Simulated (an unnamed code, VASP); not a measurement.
# Al31O46 (amorphous Al2O3) in two plane-wave programs

One calculation is typed for both programs; each brings its own data sets. How far apart do they land? Of the first pair: The structure shown is the start of the unnamed-code relaxation below; VASP solves that cell, so the two are compared at the walk's first step.

Main program and level: unnamed code; plane waves, with VASP 6.6.1 beside it; PBE.

## Step 1: Set-up

The cell holds 154 atoms: 62 Al and 92 O. Its edges and angles: a = 12.259 Å, b = 12.259 Å, c = 12.259 Å, α = 90.0°, β = 90.0°, γ = 90.0°. It derives from Al2O3 (amorphous Al2O3). As first built, before any earlier steps moved the atoms or strained the cell (in the runner's words): 155 atoms (62 Al, 93 O) placed at random at 2.85 g/cm^3, melted at 5000 K for 10 ps at fixed volume with the Morse and Coulomb pair potential with partial charges (Pedone, Malavasi, Menziani, Cormack and Segre, J. Phys. Chem. B 110, 11780 (2006)). Quenched from 5000 K to 300 K at 20 K/ps and fixed volume, held 5 ps, then minimised at fixed cell. Nearest the centre at fractional (0.083, 0.202, 0.131): Al16 at 1.83 Å, Al7 at 1.85 Å, Al53 at 1.93 Å, Al54 at 2.18 Å, O149 at 2.49 Å, O110 at 2.52 Å, O96 at 2.54 Å, O130 at 2.60 Å.

## Step 2: unnamed code: relaxation, PBE

The unnamed code runs on its default PAW (the set named soft_2) files.

The two programs are compared at the cell with which this relaxation starts, whose forces are those of its first step.

Input file input.yaml:

```yaml
crystal:
  lattice:
    - [12.2588, 0.0, 0.0]
    - [0.0, 12.2588, 0.0]
    - [0.0, 0.0, 12.2588]
  atoms:
    - { symbol: Al, position: [0.92874, 0.99827, 0.36978] }
    - { symbol: Al, position: [0.40254, 0.78038, 0.89873] }
    - { symbol: Al, position: [0.02193, 0.52934, 0.2425] }
[... 2 atom lines left out ...]
    - { symbol: Al, position: [0.06271, 0.3249, 0.38705] }
    - { symbol: Al, position: [0.94039, 0.19056, 0.17963], spin: 0.6 }
[... 8 atom lines left out ...]
    - { symbol: Al, position: [0.14004, 0.09801, 0.22161], spin: 0.6 }
[... 2 atom lines left out ...]
    - { symbol: Al, position: [0.90164, 0.09557, 0.93477] }
[... 3 atom lines left out ...]
    - { symbol: Al, position: [0.7892, 0.02327, 0.17674] }
[... 5 atom lines left out ...]
    - { symbol: Al, position: [0.2418, 0.36992, 0.21081] }
[... 3 atom lines left out ...]
    - { symbol: Al, position: [0.40774, 0.1962, 0.25517] }
[... 6 atom lines left out ...]
    - { symbol: Al, position: [0.77534, 0.30206, 0.0075] }
[... 5 atom lines left out ...]
    - { symbol: Al, position: [0.28631, 0.39685, 0.93153] }
[... 1 atom line left out ...]
    - { symbol: Al, position: [0.84198, 0.23297, 0.40143] }
[... 1 atom line left out ...]
    - { symbol: Al, position: [0.25082, 0.20596, 0.4235] }
    - { symbol: Al, position: [0.12812, 0.09457, 0.80045] }
[... 1 atom line left out ...]
    - { symbol: Al, position: [0.16892, 0.15736, 0.00654], spin: 0.6 }
    - { symbol: Al, position: [0.05234, 0.3533, 0.04214], spin: 0.6 }
[... 1 atom line left out ...]
    - { symbol: Al, position: [0.32565, 0.96211, 0.07534] }
    - { symbol: Al, position: [0.31401, 0.96094, 0.32966] }
[... 8 atom lines left out ...]
    - { symbol: O, position: [0.33377, 0.8829, 0.2012] }
[... 5 atom lines left out ...]
    - { symbol: O, position: [0.19678, 0.21545, 0.73129] }
    - { symbol: O, position: [0.01824, 0.4488, 0.93294] }
[... 5 atom lines left out ...]
    - { symbol: O, position: [0.1858, 0.29383, 0.3212] }
    - { symbol: O, position: [0.82286, 0.92863, 0.28716] }
    - { symbol: O, position: [0.89075, 0.10685, 0.46893] }
    - { symbol: O, position: [0.11611, 0.26384, 0.50601] }
    - { symbol: O, position: [0.34607, 0.47431, 0.2579] }
    - { symbol: O, position: [0.04929, 0.46398, 0.37777] }
[... 1 atom line left out ...]
    - { symbol: O, position: [0.42894, 0.04973, 0.28115] }
    - { symbol: O, position: [0.04479, 0.12732, 0.9176] }
[... 8 atom lines left out ...]
    - { symbol: O, position: [0.18115, 0.30547, 0.98056] }
[... 4 atom lines left out ...]
    - { symbol: O, position: [0.71104, 0.30669, 0.1406] }
[... 1 atom line left out ...]
    - { symbol: O, position: [0.30226, 0.49482, 0.04567] }
[... 3 atom lines left out ...]
    - { symbol: O, position: [0.10695, 0.43128, 0.16152] }
[... 2 atom lines left out ...]
    - { symbol: O, position: [0.91335, 0.30267, 0.07105] }
[... 1 atom line left out ...]
    - { symbol: O, position: [0.93944, 0.58819, 0.13058] }
    - { symbol: O, position: [0.22638, 0.08217, 0.33693] }
[... 6 atom lines left out ...]
    - { symbol: O, position: [0.81807, 0.14713, 0.25404] }
[... 7 atom lines left out ...]
    - { symbol: O, position: [0.95267, 0.27465, 0.3126] }
[... 1 atom line left out ...]
    - { symbol: O, position: [0.01128, 0.05755, 0.26836] }
[... 3 atom lines left out ...]
    - { symbol: O, position: [0.80803, 0.20976, 0.89876] }
[... 2 atom lines left out ...]
    - { symbol: O, position: [0.3236, 0.26219, 0.15975] }
[... 1 atom line left out ...]
    - { symbol: O, position: [0.2534, 0.10638, 0.89926] }
[... 5 atom lines left out ...]
    - { symbol: O, position: [0.38703, 0.24531, 0.39252] }
[... 3 atom lines left out ...]
    - { symbol: O, position: [0.21112, 0.04611, 0.10455] }
[... 2 atom lines left out ...]
    - { symbol: O, position: [0.88167, 0.07425, 0.07739] }
[... 1 atom line left out ...]
    - { symbol: O, position: [0.66072, 0.07579, 0.75014] }
magnetization:
  spin_polarized: true
kpoints:
  mp_grid: { grid: [1, 1, 1] }
hamiltonian:
  xc: pbe
scf:
  occupations: { method: fermi_dirac, width: 0.025 }
  lower_state_search: "off"
output:
  forces: true
  eigenvalues: true
relax:
  f_tol: 0.05
  max_steps: 90
```

Command:

```
> dft run input.yaml --threads 4 --pin off --max-ram 8192MiB --backend cpu --events-out ev --progress --plain --runs-dir out
```

Numbers of over 12 decimals in the logs are rounded to 6 here.

The program printed:

```text
Engine: dft, aarch64-unknown-linux-gnu
Pseudopotentials: kind: paw
Pseudopotential: Al, paw, valence charge 3, recommended cutoff 420 eV (normal), Al.paw
Pseudopotential: O, paw, valence charge 6, recommended cutoff 420 eV (normal), O.paw
Functional definition: PBE
  parameter kappa = 0.804
  parameter beta = 0.066725
  exchange = pbe_x(kappa = kappa, mu = beta*pi^2/3)
  correlation = pbe_c(beta = beta)
Crystal: 154 atoms, lattice volume = 1842.230 Å³
Basis set: ecut = 420 eV, 36041 PW (Γ), exchange–correlation on 180×180×180 points (8 copies of the dense FFT grid, shifted against one another)
Bands: 525, of which v1, the nominal top of the filled ones, is band 369 counted from 1 (368 counted from 0)
Symmetry: 1 space group operations
Space group: P1 (ITA 1), of the structure as read, at distance tolerance 1.2e-4 Å
Magnetic group: BNS 1.1 (UNI 1), of the structure as read, at distance tolerance 1.2e-4 Å
k-points: 1
Non-local potential: Al, projectors of the file, l = 0: 2, l = 1: 2, l = 2: 1
Non-local potential: O, projectors of the file, l = 0: 2, l = 1: 2, l = 2: 1
PAW form: soft (Blöchl's): semilocal exchange-correlation on the pseudo side does not see the compensation charge
PAW one-centre angular grid: Al, 110 points (default); XC on 64 Gauss nodes
PAW one-centre angular grid: O, 110 points (default); XC on 64 Gauss nodes
Initial density: superposition of atomic densities (chi_scale 0.1, normalization cell, long waves kept (reshape's long-wave potential 0.21 eV rms))
Starting moments: Σ|m| = 2.4 μB on 4 of 154 sites
Initial wavefunctions: pseudopotential atomic-orbital guess
Functional: x = pbe(κ = 0.804, μ = 0.219515), c = pbe(β = 0.066725)
SCF iter   1: F=—  HF=-85818.448892 eV  |F-HF|=—  |Δ(HF+E_count)|=         —  Δρ=6.06e-2 (↑6.03e-2 ↓6.06e-2)  dr2=2.87e2  dr2_m=1.08e-1  M=0.000 μB ∫|m|=0.382 μB  β_m=0.30  ethr=3.10e-3  ⟨swp⟩=6.0  Hψ=4508  notcnv=0  defer=108
preconditioner: auto → Resta (q_TF=auto, 2.342 Å⁻¹)  ε∞=3.0  [insulator: Δε(μ)=2.728 eV  Ē_g=16.601 eV  σ=0.025 eV  W_gap=1.00  n_scr=388 (ndim 8)  ℏωp=23.5 eV  f_vac=0.033  D(μ)=0.00/eV (n_scr^D=0)  ε∞_Penn≈3.0]
spin=Collinear: Resta preconditioning applied to the charge; magnetization (m = ρ↑ − ρ↓) channel mixes plain (no charge-response kernel on spin).
SCF iter   2: F=—  HF=-85752.228311 eV  |F-HF|=—  |Δ(HF+E_count)|=    6.62e1  Δρ=2.65e-2 (↑2.63e-2 ↓2.65e-2)  dr2=6.17e1  dr2_m=5.27e-2  M=0.000 μB ∫|m|=0.335 μB  β_m=0.30  ethr=3.10e-3  ⟨swp⟩=2.0  Hψ=1956  notcnv=0  defer=302
SCF iter   3: F=—  HF=-85738.417442 eV  |F-HF|=—  |Δ(HF+E_count)|=    1.38e1  Δρ=1.57e-2 (↑1.57e-2 ↓1.57e-2)  dr2=1.01e1  dr2_m=2.56e-2  M=0.000 μB ∫|m|=0.344 μB  β_m=0.30  ethr=3.10e-3  ⟨swp⟩=2.5  Hψ=1652  notcnv=0  defer=302
SCF iter   4: F=—  HF=-85737.421062 eV  |F-HF|=—  |Δ(HF+E_count)|=   9.96e-1  Δρ=2.34e-3 (↑2.34e-3 ↓2.32e-3)  dr2=3.70e-1  dr2_m=1.21e-2  M=0.000 μB ∫|m|=0.226 μB  β_m=0.30  ethr=1.37e-3  ⟨swp⟩=4.0  Hψ=1582  notcnv=0  defer=299
SCF iter   5: F=—  HF=-85737.555042 eV  |F-HF|=—  |Δ(HF+E_count)|=   1.34e-1  Δρ=1.58e-3 (↑1.58e-3 ↓1.54e-3)  dr2=1.17e-1  dr2_m=6.41e-3  M=0.000 μB ∫|m|=0.168 μB  β_m=0.30  ethr=5.01e-5  ⟨swp⟩=4.0  Hψ=1622  notcnv=0  defer=296
SCF iter   6: F=—  HF=-85737.647119 eV  |F-HF|=—  |Δ(HF+E_count)|=   9.21e-2  Δρ=8.53e-4 (↑8.53e-4 ↓8.43e-4)  dr2=3.23e-2  dr2_m=3.48e-3  M=0.000 μB ∫|m|=0.133 μB  β_m=0.30  ethr=1.58e-5  ⟨swp⟩=3.5  Hψ=1344  notcnv=0  defer=296
Mixer restart at iter 6: flushing history
spin-set hold released at iteration 6 (site moments contracting): the magnetisation degrees of freedom join the quasi-Newton model from the next iteration; the mixer history was flushed
SCF iter   7: F=—  HF=-85737.669225 eV  |F-HF|=—  |Δ(HF+E_count)|=   2.21e-2  Δρ=6.28e-4 (↑6.28e-4 ↓6.26e-4)  dr2=2.03e-2  dr2_m=1.95e-3  M=0.000 μB ∫|m|=0.102 μB  β_m=0.65  ethr=4.37e-6  ⟨swp⟩=1.0  Hψ=1050  notcnv=0  defer=296
SCF iter   8: F=—  HF=-85737.704355 eV  |F-HF|=—  |Δ(HF+E_count)|=   3.51e-2  Δρ=1.91e-4 (↑1.91e-4 ↓1.88e-4)  dr2=2.90e-3  dr2_m=7.52e-5  M=0.000 μB ∫|m|=0.016 μB  β_m=0.63  ethr=2.75e-6  ⟨swp⟩=2.5  Hψ=1326  notcnv=0  defer=296
SCF iter   9: F=—  HF=-85737.705664 eV  |F-HF|=—  |Δ(HF+E_count)|=   1.31e-3  Δρ=7.51e-5 (↑7.40e-5 ↓7.51e-5)  dr2=4.00e-4  dr2_m=3.38e-5  M=0.000 μB ∫|m|=0.005 μB  β_m=0.77  ethr=3.93e-7  ⟨swp⟩=2.0  Hψ=1430  notcnv=0  defer=296
SCF iter  10: F=—  HF=-85737.705896 eV  |F-HF|=—  |Δ(HF+E_count)|=   2.32e-4  Δρ=3.98e-5 (↑3.98e-5 ↓3.77e-5)  dr2=8.49e-5  dr2_m=9.73e-7  M=0.000 μB ∫|m|=0.002 μB  β_m=0.68  ethr=5.42e-8  ⟨swp⟩=2.0  Hψ=1492  notcnv=0  defer=296
iter 11 did not close the SCF: its close was put off for a magnetic moment that had not settled (scf_convergence_deferred on its scf_iter line)
[...]
- { symbol: Al, position: [0.843216, 0.231570, 0.400809] }
    - { symbol: Al, position: [0.547437, 0.233275, 0.420712] }
    - { symbol: Al, position: [0.252054, 0.206306, 0.422127] }
    - { symbol: Al, position: [0.127906, 0.094727, 0.799623] }
    - { symbol: Al, position: [0.113923, 0.838919, 0.469964] }
    - { symbol: Al, position: [0.167522, 0.155243, 0.00598077] }
    - { symbol: Al, position: [0.049855, 0.360151, 0.039629] }
    - { symbol: Al, position: [0.274958, 0.476616, 0.597119] }
    - { symbol: Al, position: [0.325567, 0.962788, 0.075565] }
    - { symbol: Al, position: [0.312575, 0.962615, 0.328986] }
    - { symbol: Al, position: [0.215859, 0.734314, 0.271384] }
    - { symbol: Al, position: [0.059231, 0.650113, 0.640483] }
    - { symbol: Al, position: [0.529353, 0.974232, 0.476791] }
    - { symbol: Al, position: [0.489269, 0.587571, 0.619743] }
    - { symbol: Al, position: [0.719453, 0.674541, 0.560472] }
    - { symbol: O, position: [0.547411, 0.938550, 0.621426] }
    - { symbol: O, position: [0.353757, 0.581870, 0.666159] }
    - { symbol: O, position: [0.727697, 0.544431, 0.494252] }
    - { symbol: O, position: [0.332307, 0.883406, 0.201064] }
    - { symbol: O, position: [0.874441, 0.360947, 0.501459] }
    - { symbol: O, position: [0.189123, 0.858099, 0.346579] }
    - { symbol: O, position: [0.482588, 0.552319, 0.472829] }
    - { symbol: O, position: [0.563397, 0.349569, 0.511467] }
    - { symbol: O, position: [0.702921, 0.247335, 0.383117] }
    - { symbol: O, position: [0.196752, 0.216124, 0.731060] }
    - { symbol: O, position: [0.015992, 0.452654, 0.931717] }
    - { symbol: O, position: [0.552148, 0.111190, 0.491516] }
    - { symbol: O, position: [0.535695, 0.832080, 0.190294] }
    - { symbol: O, position: [0.605313, 0.902296, 0.379905] }
    - { symbol: O, position: [0.862713, 0.996613, 0.841864] }
    - { symbol: O, position: [0.620630, 0.471479, 0.301827] }
    - { symbol: O, position: [0.187247, 0.296377, 0.321025] }
    - { symbol: O, position: [0.822070, 0.927734, 0.289129] }
    - { symbol: O, position: [0.890842, 0.105691, 0.469572] }
    - { symbol: O, position: [0.117275, 0.265440, 0.506071] }
    - { symbol: O, position: [0.346430, 0.475181, 0.258188] }
    - { symbol: O, position: [0.048835, 0.464845, 0.377466] }
    - { symbol: O, position: [0.277787, 0.135336, 0.545683] }
    - { symbol: O, position: [0.429103, 0.050310, 0.280445] }
[...]
- { symbol: O, position: [0.321274, 0.661276, 0.904685] }
    - { symbol: O, position: [0.106493, 0.656749, 0.989962] }
    - { symbol: O, position: [0.210421, 0.047912, 0.104215] }
    - { symbol: O, position: [0.431153, 0.790239, 0.760927] }
    - { symbol: O, position: [0.416258, 0.356780, 0.897543] }
    - { symbol: O, position: [0.882976, 0.069429, 0.076998] }
    - { symbol: O, position: [0.827696, 0.954307, 0.633409] }
    - { symbol: O, position: [0.660454, 0.075350, 0.750011] }
```

The job ended after 6.5 min (4 threads of Arm Neoverse V2, shared host; peak memory 4.7 GiB).

## Step 3: VASP: single point, PBE, start cell, pair 1

The same cell, functional, mesh and smearing now go to VASP, with its own data sets.

Lines of VASP's logs that name or quote its potential files are left out.

Input file INCAR:

```
SYSTEM = Al31O46
PREC = Accurate
ENCUT = 520
EDIFF = 1E-06
NELM = 200
ISMEAR = -1
SIGMA = 0.025
LREAL = Auto
ALGO = Normal
GGA = PE
NBANDS = 476
ISPIN = 2
MAGMOM = -0 0 0 -0 0 -0 -0 -0 -0 -0 0 0 0 0 0 0 0 0 0 -0 -0 0 -0 0 0 -0 -0 -0 -0 -0 0 -0 -0 -0 -0 -0 -0 -0 0 -0 -0 -0 0 0 0 -0 -0 -0 0 -0 -0 0 0 -0 0 0 0 0 0 0 -0 0 -0 0 0 0 -0 -0 0 0 -0 -0 -0 -0 -0 -0 -0 0 0 0 0 -0 -0 -0 -0 0 -0 -0 0 0 0 -0 -0 0 -0 0 -0 0 0 -0 -0 -0 0 -0 0 -0 -0 0 -0 -0 0 -0 0 0 0 0 0 -0 -0 0 -0 -0 0 0 0 0 -0 -0 -0 -0 -0 -0 0 -0 0 0 0 0 -0 -0 0 -0 0 0 -0 0 0 -0 0 0 0 0 0 -0
LORBIT = 11
LWAVE = .FALSE.
LCHARG = .FALSE.
ISIF = 2
LASPH = .TRUE.
GGA_COMPAT = .FALSE.
```

Input file POSCAR:

```
Al31O46
1.0
   12.2588000000      0.0000000000      0.0000000000
    0.0000000000     12.2588000000      0.0000000000
    0.0000000000      0.0000000000     12.2588000000
Al O
62 92
Direct
    0.9287369074      0.9982706301      0.3697833393
    0.4025434790      0.7803781773      0.8987339707
    0.0219271054      0.5293421868      0.2425033445
[... 2 atom lines left out ...]
    0.0627059745      0.3249012954      0.3870525663
    0.9403938395      0.1905569876      0.1796260645
[... 8 atom lines left out ...]
    0.1400381767      0.0980112246      0.2216122296
[... 2 atom lines left out ...]
    0.9016380070      0.0955721604      0.9347733873
[... 3 atom lines left out ...]
    0.7891963324      0.0232730773      0.1767383431
[... 5 atom lines left out ...]
    0.2418018077      0.3699220152      0.2108118250
[... 3 atom lines left out ...]
    0.4077397461      0.1962019121      0.2551717950
[... 6 atom lines left out ...]
    0.7753369008      0.3020605606      0.0074966555
[... 5 atom lines left out ...]
    0.2863086110      0.3968496101      0.9315267400
[... 1 atom line left out ...]
    0.8419829021      0.2329673377      0.4014259144
[... 1 atom line left out ...]
    0.2508238979      0.2059581688      0.4234998532
    0.1281202075      0.0945687996      0.8004535517
[... 1 atom line left out ...]
    0.1689235488      0.1573563481      0.0065422390
    0.0523379124      0.3532972232      0.0421411557
[... 1 atom line left out ...]
    0.3256517767      0.9621088524      0.0753417953
    0.3140111593      0.9609423435      0.3296570627
[... 8 atom lines left out ...]
    0.3337683949      0.8829004470      0.2012024015
[... 5 atom lines left out ...]
    0.1967810879      0.2154533886      0.7312869123
    0.0182399582      0.4487959670      0.9329379711
[... 5 atom lines left out ...]
    0.1858012203      0.2938297386      0.3211978334
    0.8228619441      0.9286308611      0.2871569811
    0.8907478709      0.1068538519      0.4689284432
    0.1161125069      0.2638431168      0.5060120077
    0.3460697621      0.4743123307      0.2578963683
    0.0492870428      0.4639768982      0.3777694391
[... 1 atom line left out ...]
    0.4289408425      0.0497275427      0.2811531308
    0.0447923125      0.1273207818      0.9176020491
[... 8 atom lines left out ...]
    0.1811514993      0.3054703560      0.9805609032
[... 4 atom lines left out ...]
    0.7110402323      0.3066939668      0.1406010376
[... 1 atom line left out ...]
    0.3022563383      0.4948200476      0.0456733122
[... 3 atom lines left out ...]
    0.1069517408      0.4312820178      0.1615166248
[... 2 atom lines left out ...]
    0.9133520410      0.3026723660      0.0710510001
[... 1 atom line left out ...]
    0.9394394231      0.5881897086      0.1305837439
    0.2263761543      0.0821695435      0.3369334682
[... 6 atom lines left out ...]
    0.8180735472      0.1471269619      0.2540379156
[... 7 atom lines left out ...]
    0.9526707345      0.2746516788      0.3125999282
[... 1 atom line left out ...]
    0.0112816915      0.0575504943      0.2683623193
[... 3 atom lines left out ...]
    0.8080317813      0.2097595197      0.8987584429
[... 2 atom lines left out ...]
    0.3235961105      0.2621871635      0.1597464678
[... 1 atom line left out ...]
    0.2534016380      0.1063807224      0.8992560446
[... 5 atom lines left out ...]
    0.3870280941      0.2453094920      0.3925180279
[... 3 atom lines left out ...]
    0.2111218064      0.0461138121      0.1045534636
[... 2 atom lines left out ...]
    0.8816686788      0.0742487030      0.0773893040
[... 1 atom line left out ...]
    0.6607171991      0.0757904526      0.7501386759
```

Input file KPOINTS:

```
Automatic mesh
0
Gamma
1 1 1
0 0 0
```

The projector-augmented-wave data sets are Al and O (PBE family, release 64).

Command:

```
> export OMP_NUM_THREADS=3
> mpirun -np 1 vasp_gam
```

The program printed:

```text
[banner, memory and clock lines left out]
running    1 mpi-ranks, on    1 nodes
[...]
Offloading initialized ...    1 GPUs detected
[...]
LDA part: xc-table for (Slater+PW92), standard interpolation
 POSCAR, INCAR and KPOINTS ok, starting setup
[...]
entering main loop
       N       E                     dE             d eps       ncg     rms          rms(c)
DAV:   1     0.635240409902E+04    0.63524E+04   -0.42651E+05  1928   0.151E+03
DAV:   2    -0.690765878543E+03   -0.70432E+04   -0.67893E+04  2360   0.359E+02
DAV:   3    -0.128143491963E+04   -0.59067E+03   -0.58637E+03  2232   0.110E+02
DAV:   4    -0.129335778959E+04   -0.11923E+02   -0.11868E+02  2240   0.170E+01
[...]
DAV:  18    -0.112823723445E+04    0.35146E-05   -0.14673E-05  2128   0.690E-03    0.122E-02
DAV:  19    -0.112823723356E+04    0.89340E-06   -0.12182E-05  2104   0.753E-03    0.408E-03
DAV:  20    -0.112823723444E+04   -0.88291E-06   -0.39270E-06  1936   0.461E-03
   1 F= -.11282372E+04 E0= -.11282372E+04  d E =-.226818E-11  mag=    -0.0000
```

OUTCAR, selected parts (step 3):

```text
 magnetization (x)
# of ion       s       p       d       tot
------------------------------------------
    1        0.000   0.000   0.000   0.000
    2        0.000   0.000   0.000   0.000
    3       -0.000  -0.000   0.000  -0.000
    4        0.000   0.000   0.000   0.000
    5       -0.000  -0.000   0.000  -0.000
    6        0.000   0.000   0.000   0.000
    7       -0.000  -0.000   0.000  -0.000
    8       -0.000  -0.000   0.000  -0.000
    9        0.000   0.000   0.000   0.000
   10       -0.000  -0.000   0.000  -0.000
   11       -0.000   0.000   0.000   0.000
   12       -0.000   0.000   0.000   0.000
   13       -0.000  -0.000   0.000  -0.000
[...]
--------------------------------------------------
tot         -0.000   0.000   0.000   0.000

[... 1 further part left out ...]
```

The run ends at a pressure of -0.92 GPa, with forces up to 0.89 eV/Å.

## Step 4: Differences

Known differences besides the potentials themselves: the cutoff is 420 eV in the unnamed code and 520 eV in VASP (PREC = Accurate, projectors in real space). Total energies have different zeros and are not compared.

Forces on 10 of the 154 atoms, those with the largest forces and the largest differences (eV/Å; atoms numbered as in POSCAR):

```
atom        unnamed x, y, z           VASP x, y, z
 Al2   0.023, 0.015, -0.003   -0.023, 0.007, 0.005
 Al7   0.700, -0.145, 0.009   0.708, -0.141, 0.017
Al12  -0.029, 0.035, -0.009  -0.069, 0.040, -0.012
Al16  -0.510, 0.605, -0.391  -0.507, 0.612, -0.399
Al45    0.003, 0.009, 0.008  0.037, -0.009, -0.002
Al46   0.196, 0.159, -0.058   0.170, 0.158, -0.055
Al54  -0.181, 0.379, -0.296  -0.182, 0.376, -0.296
 O96  -0.285, -0.271, 0.336  -0.280, -0.270, 0.339
O110   0.457, -0.143, 0.183   0.462, -0.146, 0.179
O149  -0.211, 0.134, -0.019  -0.211, 0.138, -0.022
```

The forces differ by 9.7 meV/Å r.m.s., which is 12.7 % of the r.m.s. force of 0.076 eV/Å (both taken over all components). Moments aren't recorded for both runs of this pair, so they may hold unlike magnetic states.

## Step 5: unnamed code: relaxation, PBE

This run makes the geometry at which the two programs are then compared.

The structure compared here is the end of the unnamed-code relaxation.

This is the run of step 2 again, met here at its other cell.

[end of part 1 of 2]

[Lines on the potential files, build, host, timing and source positions are cut from VASP's logs without a mark.]

[Logs are printed without paths, hosts, clocks, repeated set-up lines and the standing remarks that a program may print on its own settings, such as how far it seeks lower states.]

[Hosts, paths, dates, database ids (printed as entryN), source tags and the programs' standing remarks are cut or masked in the printed files.]

[VASP runs that did not converge can be left out without a line of their own.]
